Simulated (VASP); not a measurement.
# YSn3 (Fm-3m) in VASP: a series of runs

Runs on YSn3. Level: PBEsol. Tasks: single point, relaxation of cell and atoms.

Everything below comes from runs of VASP 6.6.1. Logs are shortened: lines on timing, memory, paths and dates and some standing lists are left out, and cuts for length are marked.

## (1) The cell of the first run

It takes space group Fm-3m (No. 225, cubic). Conventional cell: a = 7.541 Å, b = 7.541 Å, c = 7.541 Å, α = 90.00°, β = 90.00°, γ = 90.00°. Within 4.3 Å of Y (site symmetry m-3m) lie 14 Sn at 3.27 to 3.77 Å. Sn (site symmetry m-3m) has 8 Sn at 3.27 Å and 6 Y at 3.77 Å within 4.3 Å. Sn (site symmetry -43m) has 4 Y at 3.27 Å and 10 Sn at 3.27 to 3.77 Å within 4.3 Å.

## (2) Single point, PBEsol

Contents of INCAR:

```
SYSTEM = YSn3
ALGO     = Normal         ! electronic algorithm
EDIFF    = 1E-7           ! SCF threshold, eV
ENCUT    = 520            ! plane-wave cutoff, eV
GGA      = PS             ! functional
ISIF     = 2              ! what is computed and relaxed
ISMEAR   = 0              ! smearing method
LASPH    = .True.         ! aspherical terms in the spheres
LCHARG   = .True.         ! write CHGCAR
LELF     = .True.         ! ELF
LREAL    = .False.        ! projectors in reciprocal space
LVHAR    = .True.       
LWAVE    = .False.        ! write WAVECAR
NBANDS   = 34             ! bands
NELM     = 100            ! most SCF steps
PREC     = Accurate       ! precision mode
SIGMA    = 0.05           ! smearing width, eV
```

Contents of KPOINTS:

```
k-points
0
Gamma
  6 6 6
  0 0 0
```

Contents of POSCAR:

```
YSn3
1.0
    5.3323981846      0.0000000000      0.0000000000
    2.6661990923      4.6179922910      0.0000000000
    2.6661990923      1.5393307637      4.3538848859
Y Sn
1 3
Direct
    0.0000000000      0.0000000000      0.0000000000
    0.5000000000      0.5000000000      0.5000000000
    0.2500000000      0.2500000000      0.2500000000
    0.7500000000      0.7500000000      0.7500000000
```

Potentials or basis: VASP PAW PBE potentials, release 64 (Y_sv, Sn_d).

Launch:

```console
> cat potpaw_PBE.64/Y_sv/POTCAR potpaw_PBE.64/Sn_d/POTCAR > POTCAR
> mpirun -np 1 vasp_std > vasp.out
```

OUTCAR:

```text
SYSTEM = YSn3
   EDIFF = 1E-7
   ENCUT = 520
   GGA = PS
   ISIF = 2
   ISMEAR = 0
   LASPH = .True.
   LREAL = .False.
   NELM = 100
   PREC = Accurate

 ion  position               nearest neighbor table
   1  0.000  0.000  0.000-   4 3.27   3 3.27   4 3.27   3 3.27   3 3.27   4 3.27   4 3.27   3 3.27
                             2 3.77   2 3.77   2 3.77   2 3.77   2 3.77   2 3.77
   2  0.500  0.500  0.500-   3 3.27   3 3.27   4 3.27   4 3.27   4 3.27   3 3.27   3 3.27   4 3.27
                             1 3.77   1 3.77   1 3.77   1 3.77   1 3.77   1 3.77
   3  0.250  0.250  0.250-   1 3.27   1 3.27   2 3.27   2 3.27   2 3.27   1 3.27   1 3.27   2 3.27

   4  0.750  0.750  0.750-   2 3.27   1 3.27   2 3.27   1 3.27   1 3.27   2 3.27   2 3.27   1 3.27

  LATTYP: Found a face centered cubic cell.
 ALAT       =     7.5411498327

  Lattice vectors:

 A1 = (   5.3323981846,   0.0000000000,   0.0000000000)
 A2 = (   2.6661990923,   4.6179922910,   0.0000000000)
 A3 = (   2.6661990923,   1.5393307637,   4.3538848859)

Analysis of symmetry for initial positions (statically):
=====================================================================
 Subroutine PRICEL returns:
 Original cell was already a primitive cell.

 Routine SETGRP: Setting up the symmetry group for a
 face centered cubic supercell.

 Subroutine GETGRP returns: Found 48 space group operations
 (whereof 48 operations were pure point group operations)
 out of a pool of 48 trial point group operations.

The static configuration has the point symmetry O_h .

Analysis of symmetry for dynamics (positions and initial velocities):
=====================================================================
 Subroutine PRICEL returns:
 Original cell was already a primitive cell.

 Routine SETGRP: Setting up the symmetry group for a
 face centered cubic supercell.

 Subroutine GETGRP returns: Found 48 space group operations
 (whereof 48 operations were pure point group operations)
 out of a pool of 48 trial point group operations.

The dynamic configuration has the point symmetry O_h .

 Subroutine INISYM returns: Found 48 space group operations
 (whereof 48 operations are pure point group operations),
 and found     1 'primitive' translations

----------------------------------------------------------------------------------------

                                     Primitive cell

  volume of cell :     107.2143

  direct lattice vectors                    reciprocal lattice vectors
     5.332398185  0.000000000  0.000000000     0.187532882 -0.108272160 -0.076559979
     2.666199092  4.617992291  0.000000000     0.000000000  0.216544320 -0.076559979
     2.666199092  1.539330764  4.353884886     0.000000000  0.000000000  0.229679936

  length of vectors
     5.332398185  5.332398185  5.332398185     0.229679936  0.229679936  0.229679936

  position of ions in fractional coordinates (direct lattice)
     0.000000000  0.000000000  0.000000000
     0.500000000  0.500000000  0.500000000
     0.250000000  0.250000000  0.250000000
     0.750000000  0.750000000  0.750000000

  ion indices of the primitive-cell ions
   primitive index   ion index
                 1           1
                 2           2
                 3           3
                 4           4

----------------------------------------------------------------------------------------

 KPOINTS: k-points

Automatic generation of k-mesh.
 Grid dimensions read from file:
 generate k-points for:    6    6    6

 Generating k-lattice:

  Cartesian coordinates                     Fractional coordinates (reciprocal lattice)
     0.031255480 -0.018045360 -0.012759996     0.166666667  0.000000000  0.000000000
     0.000000000  0.036090720 -0.012759996     0.000000000  0.166666667  0.000000000
     0.000000000  0.000000000  0.038279989     0.000000000  0.000000000  0.166666667

  Length of vectors
     0.038279989  0.038279989  0.038279989

  Shift w.r.t. Gamma in fractional coordinates (k-lattice)
     0.000000000  0.000000000  0.000000000

 Subroutine IBZKPT returns following result:
 ===========================================

 Found     16 irreducible k-points:

 Following reciprocal coordinates:
            Coordinates               Weight
  0.000000  0.000000  0.000000      1.000000
  0.166667 -0.000000 -0.000000      8.000000
  0.333333  0.000000  0.000000      8.000000
  0.500000 -0.000000 -0.000000      4.000000
  0.166667  0.166667 -0.000000      6.000000
  0.333333  0.166667  0.000000     24.000000
[... 8 lines left out ...]
 -0.333333  0.333333  0.166667     24.000000
 -0.333333  0.500000  0.166667     12.000000
   k-points           NKPTS =     16   k-points in BZ     NKDIM =     16   number of bands    NBANDS=     34
   number of dos      NEDOS =    301   number of ions     NIONS =      4
   total plane-waves  NPLWV =  64000
   dimension x,y,z NGX =    40 NGY =   40 NGZ =   40
   dimension x,y,z NGXF=    80 NGYF=   80 NGZF=   80
   ions per type =               1   3
   NGX,Y,Z   is equivalent  to a cutoff of  12.47, 12.47, 12.47 a.u.
   NGXF,Y,Z  is equivalent  to a cutoff of  24.94, 24.94, 24.94 a.u.
 SYSTEM =  YSn3
   PREC   = accura    normal or accurate (medium, high low for compatibility)
   ISTART =      0    job   : 0-new  1-cont  2-samecut
   ICHARG =      2    charge: 1-file 2-atom 10-const
   ISPIN  =      1    spin polarized calculation?
   LNONCOLLINEAR =      F non collinear calculations
   LSORBIT =      F    spin-orbit coupling
   LASPH  =      T    aspherical Exc in radial PAW
   ENCUT  =  520.0 eV  38.22 Ry    6.18 a.u.   9.91  9.91  9.91*2*pi/ulx,y,z
   NELM   =    100;   NELMIN=  2; NELMDL= -5     # of ELM steps
   EDIFF  = 0.1E-06   stopping-criterion for ELM
   LREAL  =      F    real-space projection
   EDIFFG = 0.1E-05   stopping-criterion for IOM
   NSW    =      0    number of steps for IOM
   IBRION =     -1    ionic relax: 0-MD 1-quasi-New 2-CG
   NFREE  =      0    steps in history (QN), initial steepest desc. (CG)
   ISIF   =      2    stress and relaxation
   ISYM   =      2    0-nonsym 1-usesym 2-fastsym
   POTIM  = 0.5000    time-step for ionic-motion
   TEBEG  =    0.0;   TEEND  =   0.0 temperature during run
   PSTRESS=    0.0 pullay stress
   NELECT =      53.0000    total number of electrons
   NUPDOWN=      -1.0000    fix difference up-down
   EMIN   =  10.00;   EMAX   =-10.00  energy-range for DOS
   EFERMI =   0.00;   METHOD = LEGACY
   ISMEAR =     0;   SIGMA  =   0.05  broadening in eV -4-tet -1-fermi 0-gaus
   EFERMI_NEDOS =   21; number of points for ismear=-14 and -15
   IALGO  =     38    algorithm
   IMIX   =      4    mixing-type and parameters
     AMIX     =   0.40;   BMIX     =  1.00
     AMIX_MAG =   1.60;   BMIX_MAG =  1.00
  volume/ion in A,a.u.               =      26.80       180.88
  Fermi-wavevector in a.u.,A,eV,Ry     =   1.294442  2.446140 22.797646  1.675580
  Thomas-Fermi vector in A             =   2.426024
   LORBIT       =      0    0 simple, 1 ext, 2 COOP (PROOUT), +10 PAW based schemes
   GGA     = PS    functional components
   LHFCALC =     F    Hartree Fock is set to
   AEXX    =    0.0000 exact exchange contribution
   IVDW    =     0    specifies the selected vdW correction
   LEPSILON=     F    determine dielectric tensor
   LRPA    =     F    only Hartree local field effects (RPA)
 non-spin polarized calculation
 Gauss-broadening in eV      SIGMA  =   0.05
  energy-cutoff  :      520.00
  volume of cell :      107.21
 maximum number of plane-waves:      2902
   NGX = 19   NGY = 19   NGZ = 19

 number of electron      53.0000009 magnetization

 Free energy of the ion-electron system (eV)
  ---------------------------------------------------
  ext. energy  EPLUGINS =         0.00000000
  ---------------------------------------------------
  free energy    TOTEN  =       -20.46826600 eV

  energy without entropy =      -20.46252999  energy(sigma->0) =      -20.46539799

 E-fermi :   7.2507     XC(G=0): -10.5121

 val. band max:        7.2015107864   @ k =  -0.3333   0.1667   0.0000
 cond. band min:       7.2537622665   @ k =   0.5000   0.3333   0.0000
 fundamental gap:      0.0522514801
 Fermi energy:         7.2507240917

 k-point     1 :       0.0000    0.0000    0.0000
  band No.  band energies     occupation
      1     -35.9906      2.00000
      2     -16.0210      2.00000
      3     -16.0210      2.00000
      4     -16.0210      2.00000
      5     -14.0983      2.00000
      6     -14.0983      2.00000
[... 26 lines left out ...]
     33       9.3200      0.00000
     34      12.1506      0.00000

 k-point     2 :       0.1667   -0.0000   -0.0000
  band No.  band energies     occupation
      1     -35.9905      2.00000
      2     -16.0209      2.00000
      3     -16.0209      2.00000
      4     -16.0207      2.00000
      5     -14.1008      2.00000
      6     -14.1008      2.00000
[... 26 lines left out ...]
     33       9.1801      0.00000
     34      12.2684      0.00000

 k-point     3 :       0.3333    0.0000    0.0000
  band No.  band energies     occupation
      1     -35.9904      2.00000
      2     -16.0206      2.00000
      3     -16.0206      2.00000
      4     -16.0201      2.00000
      5     -14.1062      2.00000
      6     -14.1062      2.00000
[... 26 lines left out ...]
     33      10.1921      0.00000
     34      12.3131      0.00000

 k-point     4 :       0.5000   -0.0000   -0.0000
  band No.  band energies     occupation
      1     -35.9903      2.00000
      2     -16.0205      2.00000
      3     -16.0205      2.00000
      4     -16.0198      2.00000
      5     -14.1089      2.00000
      6     -14.1089      2.00000
[... 26 lines left out ...]
     33      10.8093      0.00000
     34      11.4617      0.00000

 k-point     5 :       0.1667    0.1667   -0.0000
  band No.  band energies     occupation
      1     -35.9905      2.00000
      2     -16.0219      2.00000
      3     -16.0200      2.00000
      4     -16.0200      2.00000
      5     -14.1025      2.00000
      6     -14.1025      2.00000
[... 325 lines left out ...]
 k-point    14 :       0.5000    0.3333    0.1667
  band No.  band energies     occupation
      1     -35.9903      2.00000
      2     -16.0209      2.00000
      3     -16.0190      2.00000
      4     -16.0186      2.00000
      5     -14.1114      2.00000
      6     -14.1085      2.00000
[... 26 lines left out ...]
     33      11.2447      0.00000
     34      11.5431      0.00000

 k-point    15 :      -0.3333    0.3333    0.1667
  band No.  band energies     occupation
      1     -35.9903      2.00000
      2     -16.0194      2.00000
      3     -16.0194      2.00000
      4     -16.0187      2.00000
      5     -14.1134      2.00000
      6     -14.1039      2.00000
[... 26 lines left out ...]
     33      11.2838      0.00000
     34      11.7661      0.00000

 k-point    16 :      -0.3333    0.5000    0.1667
  band No.  band energies     occupation
      1     -35.9902      2.00000
      2     -16.0199      2.00000
      3     -16.0181      2.00000
      4     -16.0180      2.00000
      5     -14.1152      2.00000
      6     -14.1082      2.00000
[... 26 lines left out ...]
     33      11.0653      0.00000
     34      11.9584      0.00000

------------------------ aborting loop because EDIFF is reached ----------------------------------------

  FORCE on cell =-STRESS in cart. coord.  units (eV):
  Direction    XX          YY          ZZ          XY          YZ          ZX
  --------------------------------------------------------------------------------------
  -------------------------------------------------------------------------------------
  Total       -0.0393447     -0.0393447     -0.0393447     -0.0000000     -0.0000000      0.0000000
  in kB       -0.5879549     -0.5879549     -0.5879549     -0.0000000     -0.0000000      0.0000000
  external PRESSURE =      -0.5879549 kB  Pullay stress =       0.0000000 kB

 VOLUME and BASIS-vectors are now :
 -----------------------------------------------------------------------------
  energy-cutoff  :      520.00
  volume of cell :      107.21
      direct lattice vectors                 reciprocal lattice vectors
     5.332398185  0.000000000  0.000000000     0.187532882 -0.108272160 -0.076559979
     2.666199092  4.617992291  0.000000000     0.000000000  0.216544320 -0.076559979
     2.666199092  1.539330764  4.353884886     0.000000000  0.000000000  0.229679936

 POSITION                                       TOTAL-FORCE (eV/Angst)
 -----------------------------------------------------------------------------------
      0.00000      0.00000      0.00000        -0.000000     -0.000000      0.000000
      5.33240      3.07866      2.17694        -0.000000     -0.000000      0.000000
      2.66620      1.53933      1.08847         0.000000      0.000000      0.000000
      7.99860      4.61799      3.26541         0.000000     -0.000000     -0.000000
 -----------------------------------------------------------------------------------
    total drift:                                0.000000     -0.000000     -0.000000

  FREE ENERGIE OF THE ION-ELECTRON SYSTEM (eV)
  ---------------------------------------------------
  free  energy   TOTEN  =       -20.4682659976 eV

  energy  without entropy=      -20.4625299903  energy(sigma->0) =      -20.46539799
```

Wall time 44 s (1 thread of Intel Xeon Platinum 8559C (Emerald Rapids), shared host); peak memory 0.27 GiB.

Results:

```
Free energy            : -20.4683 eV
Pressure               : -0.1 GPa
Band gap on the k mesh : zero (an odd number of electrons rules out a gap without spin polarisation)
```

Caveat: the PAW data sets were made with another functional, which shifts forces and pressure a little; spin-orbit coupling is left out, which moves the levels of the heavy elements.

(Part 1 of 2 ends here.)

The gap in the log of VASP goes by the Fermi energy; the results here count the filled bands.